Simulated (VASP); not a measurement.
# HfB2 with and without spin-orbit coupling, part 4 of 4

What does spin-orbit coupling change in HfB2, and what does it cost? All runs use PBE. Left out of this account: 1 further run (self-consistent run: a reference on another mesh). The start is a cell from a database of measured crystal structures.

VASP 6.6.1, plane waves and PAW; the level of theory is named at each step.

So far. Step 5 (Density of states (PBE + SOC)): The DOS at the Fermi level goes from 0.191 to 0.242 states/eV/cell, a number that is sensitive to the mesh. The run took 3.5 times the core time, with 28 spinor bands against 21. Of the states within 0.3 eV of the Fermi level, the largest shares in the PAW spheres are Hf d 51 % and B p 16 %. The rest lies in smaller channels or between the spheres. Step 6 (Full relaxation (PBE)): It ends with forces that vanish by symmetry and a pressure of 0.02 GPa.

**7. Full relaxation (PBE + SOC)**

This step: PBE, spin-orbit coupling; plane waves and PAW (Hf_pv, B) (VASP 6.6.1).

The same relaxation with spinors and spin-orbit coupling.

INCAR reads:

```
SYSTEM = HfB2
PREC = Accurate
ENCUT = 420
EDIFF = 1E-06
NELM = 100
ISMEAR = -1
SIGMA = 0.05
LREAL = .FALSE.
ALGO = Normal
GGA = PE
LNONCOLLINEAR = .TRUE.
MAGMOM = 0 0 0 0 0 0 0 0 0
NBANDS = 28
GGA_COMPAT = .FALSE.
LASPH = .TRUE.
LSORBIT = .TRUE.
LMAXMIX = 4
LORBIT = 11
LWAVE = .FALSE.
LCHARG = .FALSE.
KPAR = 4
IBRION = 2
NSW = 60
ISIF = 3
EDIFFG = -0.01
```

POSCAR reads:

```
HfB2
1.0
    3.1400000000      0.0000000000      0.0000000000
   -1.5700000000      2.7193197679      0.0000000000
    0.0000000000      0.0000000000      3.4800000000
Hf B
1 2
Direct
    0.0000000000      0.0000000000      0.0000000000
    0.3333333333      0.6666666667      0.5000000000
    0.6666666667      0.3333333333      0.5000000000
```

KPOINTS reads:

```
Automatic mesh
0
Gamma
10 10 8
0 0 0
```

PAW data sets: Hf_pv and B (PBE family, release 64).

On the command line:

```
> mpirun -np 4 vasp_ncl
```

Output:

```text
[... set-up lines as in an earlier step ...]
 entering main loop
       N       E                     dE             d eps       ncg     rms          rms(c)
[... 13 cycles as in an earlier step ...]
   1 F= -.27059991E+02 E0= -.27058738E+02  d E =-.270600E+02  mag=    -0.0000     0.0000    -0.0000
 curvature:   0.00 expect dE= 0.000E+00 dE for cont linesearch  0.000E+00
 trial: gam= 0.00000 g(F)=  0.344E-51 g(S)=  0.190E-02 ort = 0.000E+00 (trialstep = 0.100E+01)
 search vector abs. value=  0.190E-02
 bond charge predicted
       N       E                     dE             d eps       ncg     rms          rms(c)
DAV:   1    -0.270629579184E+02   -0.29660E-02   -0.96540E-02  4016   0.269E+00    0.139E+00
DAV:   2    -0.270608429902E+02    0.21149E-02   -0.55841E-03  4084   0.617E-01    0.399E-01
DAV:   3    -0.270600655757E+02    0.77741E-03   -0.12822E-03  4356   0.288E-01    0.286E-01
DAV:   4    -0.270599774709E+02    0.88105E-04   -0.13600E-04  4724   0.926E-02    0.206E-01
DAV:   5    -0.270599567005E+02    0.20770E-04   -0.10921E-05  4652   0.272E-02    0.159E-01
DAV:   6    -0.270599455280E+02    0.11172E-04   -0.11786E-05  4836   0.231E-02    0.314E-02
DAV:   7    -0.270599447737E+02    0.75429E-06   -0.13098E-06  3956   0.804E-03
   2 F= -.27059945E+02 E0= -.27058701E+02  d E =0.466858E-04  mag=     0.0000     0.0000    -0.0000
[...]
3 F= -.27060455E+02 E0= -.27059207E+02  d E =-.463776E-03  mag=     0.0000    -0.0000    -0.0000
[...]
4 F= -.27060456E+02 E0= -.27059208E+02  d E =-.464305E-03  mag=    -0.0000     0.0000     0.0000
[...]
5 F= -.27060455E+02 E0= -.27059207E+02  d E =-.463569E-03  mag=    -0.0000     0.0000     0.0000
 curvature:  -0.69 expect dE=-0.665E-04 dE for cont linesearch -0.331E-09
 trial: gam= 0.05054 g(F)=  0.558E-50 g(S)=  0.971E-04 ort = 0.958E-06 (trialstep = 0.903E+00)
 search vector abs. value=  0.102E-03
 bond charge predicted
       N       E                     dE             d eps       ncg     rms          rms(c)
DAV:   1    -0.270605483617E+02   -0.92369E-04   -0.41681E-03  4028   0.501E-01    0.689E-02
DAV:   2    -0.270605117380E+02    0.36624E-04   -0.54155E-05  4736   0.630E-02    0.344E-02
DAV:   3    -0.270604975011E+02    0.14237E-04   -0.14063E-05  4872   0.336E-02    0.146E-02
DAV:   4    -0.270604962502E+02    0.12510E-05   -0.25355E-06  4828   0.132E-02    0.115E-02
DAV:   5    -0.270604961933E+02    0.56825E-07   -0.17234E-07  2128   0.332E-03
   6 F= -.27060496E+02 E0= -.27059258E+02  d E =-.411644E-04  mag=     0.0000     0.0000    -0.0000
 trial-energy change:   -0.000041  1 .order   -0.000042   -0.000088    0.000003
 step:   0.8735(harm=  0.8735)  dis= 0.00000  next Energy=   -27.060497 (dE=-0.424E-04)
 reached required accuracy - stopping structural energy minimisation
```

Elapsed: 67 s, on 4 MPI ranks of Intel Xeon 6975P-C (Granite Rapids), shared host; peak memory 0.97 GiB; 4.2 min of CPU time.

From OUTCAR (step 7):

```text
   NELECT =      16.0000    total number of electrons

 E-fermi :   7.5284

 k-point     1 :       0.0000    0.0000    0.0000
  band No.  band energies     occupation
    ...
     12       4.7105      1.00000
     13       4.8103      1.00000
     14       4.8103      1.00000
     15       4.8449      1.00000
     16       4.8449      1.00000
     17      11.4898      0.00000
     18      11.4898      0.00000
     19      11.6489      0.00000
     20      11.6489      0.00000
     21      12.1769      0.00000
    ...

  Total       -0.0050012     -0.0050012     -0.0099663      0.0000000     -0.0000000      0.0000000
  in kB       -0.2684934     -0.2684934     -0.5350452      0.0000000     -0.0000000      0.0000000
  external PRESSURE =      -0.3573440 kB  Pullay stress =       0.0000000 kB

 POSITION                                       TOTAL-FORCE (eV/Angst)
 -----------------------------------------------------------------------------------
     -1.57091      2.72090     -0.00000        -0.000000     -0.000000      0.000000
     -0.00000      1.81393      1.74554         0.000000     -0.000000     -0.000000
      1.57091      0.90697      1.74554        -0.000000      0.000000      0.000000
 -----------------------------------------------------------------------------------
    total drift:                               -0.000000      0.000000     -0.000000

  FREE ENERGIE OF THE ION-ELECTRON SYSTEM (eV)
  ---------------------------------------------------
  free  energy   TOTEN  =       -27.0604961933 eV

  energy  without entropy=      -27.0580205332  energy(sigma->0) =      -27.05925836

 Spin-Orbit-Coupling matrix elements
 Ion:    1  E_soc:     -1.3129361
 Ion:    2  E_soc:     -0.0000564
 Ion:    3  E_soc:     -0.0000564

 magnetization (x)
# of ion       s       p       d       tot
------------------------------------------
    1        0.000   0.000   0.000   0.000
    2       -0.000   0.000   0.000  -0.000
    3       -0.000   0.000   0.000  -0.000
--------------------------------------------------
tot         -0.000   0.000   0.000  -0.000

 magnetization (y)
# of ion       s       p       d       tot
------------------------------------------
    1        0.000  -0.000   0.000  -0.000
    2        0.000   0.000   0.000   0.000
    3        0.000   0.000   0.000   0.000
--------------------------------------------------
tot          0.000  -0.000   0.000   0.000

[... 9 parts as in an earlier step ...]

[... 10 further parts left out ...]
```

CONTCAR:

```
HfB2
   1.00000000000000
     3.1418214551024541    0.0000000000000000    0.0000000000000000
    -1.5709107275512271    2.7208971942906066   -0.0000000000000000
    -0.0000000000000000   -0.0000000000000000    3.4910896966180265
  Hf              B
     1     2
Direct
     0.0000000000000000    1.0000000000000000    0.0000000000000000
     0.3333333332999970    0.6666666667000030    0.5000000000000000
     0.6666666667000030    0.3333333332999970    0.5000000000000000
```

Step by step:

```tsv
step	energy less that of the first step (eV)	largest force (eV/Å)	pressure (GPa)	volume (Å³)
1	0.0000	0.0000	1.00	29.71
2	0.0000	0.0000	-1.19	29.98
3	-0.0005	0.0000	-0.06	29.84
4	-0.0005	0.0000	-0.07	29.85
5	-0.0005	0.0000	-0.08	29.85
6	-0.0005	0.0000	-0.04	29.84
```

```tsv
conventional cell, symmetrised	before	after	change
a (Å)	3.140	3.142	+0.1 %
b (Å)	3.140	3.142	+0.1 %
c (Å)	3.480	3.491	+0.3 %
volume (Å³/atom)	9.90	9.95	+0.4 %
```

Final coordinates:

```
Hf B
1.0
     3.14182    0.00000    0.00000
    -1.57091    2.72090    0.00000
     0.00000    0.00000    3.49109
Hf B
1 2
Cartesian
  0.0000 0.0000 0.0000
  0.0000 1.8139 1.7455
  1.5709 0.9070 1.7455
```

Numbers from this step:

| Item | Value |
| --- | --- |
| bands | 28 |
| free energy (TOTEN) | -27.06 eV |
| energy at zero smearing | -27.06 eV |
| Fermi energy | 7.528 eV |
| pressure | -0.03573 GPa |
| SCF cycles over all ionic steps | 35 |

On-site spin-orbit energy by atom:

```tsv
atom	on-site spin-orbit energy (eV)
Hf1	-1.31
B2	0.00
B3	0.00
```

The cell ends at 9.948 Å³/atom, under 0.05 % from the run without the coupling. The run took 4.8 times the core time, with 28 spinor bands against 14.

The cell grew by 0.4 % in volume.

**8. Side by side**

| quantity | without | with spin-orbit coupling |
| --- | --- | --- |
| gap (eV) | none | none |
| core minutes, bands | 0.64 | 2.4 |
| DOS at the Fermi level (states/eV/cell) | 0.191 | 0.242 |
| core minutes, DOS | 0.4 | 1.4 |
| relaxed volume (Å³/atom) | 9.945 | 9.948 |
| core minutes, relaxation | 0.93 | 4.5 |

**9. Outcome**

| Property | Result |
| --- | --- |
| gap (eV), without → with | none → none |
| DOS at the Fermi level (states/eV/cell), without → with | 0.191 → 0.242 |
| relaxed volume (Å³/atom), without → with | 9.945 → 9.948 |

**Reading.** HfB2 has no gap with or without spin-orbit coupling. The relaxed volume moves by under 0.05 %. The spinor runs cost 3.5 to 4.8 times as much, on a shared host.

[Lines on the potential files, build, host, timing and source positions are cut from VASP's logs without a mark.]

[Logs are printed without paths, hosts, clocks, repeated set-up lines and the standing remarks that a program may print on its own settings, such as how far it seeks lower states.]

[Hosts, paths, dates, database ids (printed as entryN), source tags and the programs' standing remarks are cut or masked in the printed files.]

[A measured line is paired with the nearest computed mode of its activity, which favours agreement.]

[In band tables of VASP the shares of atoms and orbitals are scaled to a sum of 1 inside the atoms' spheres.]
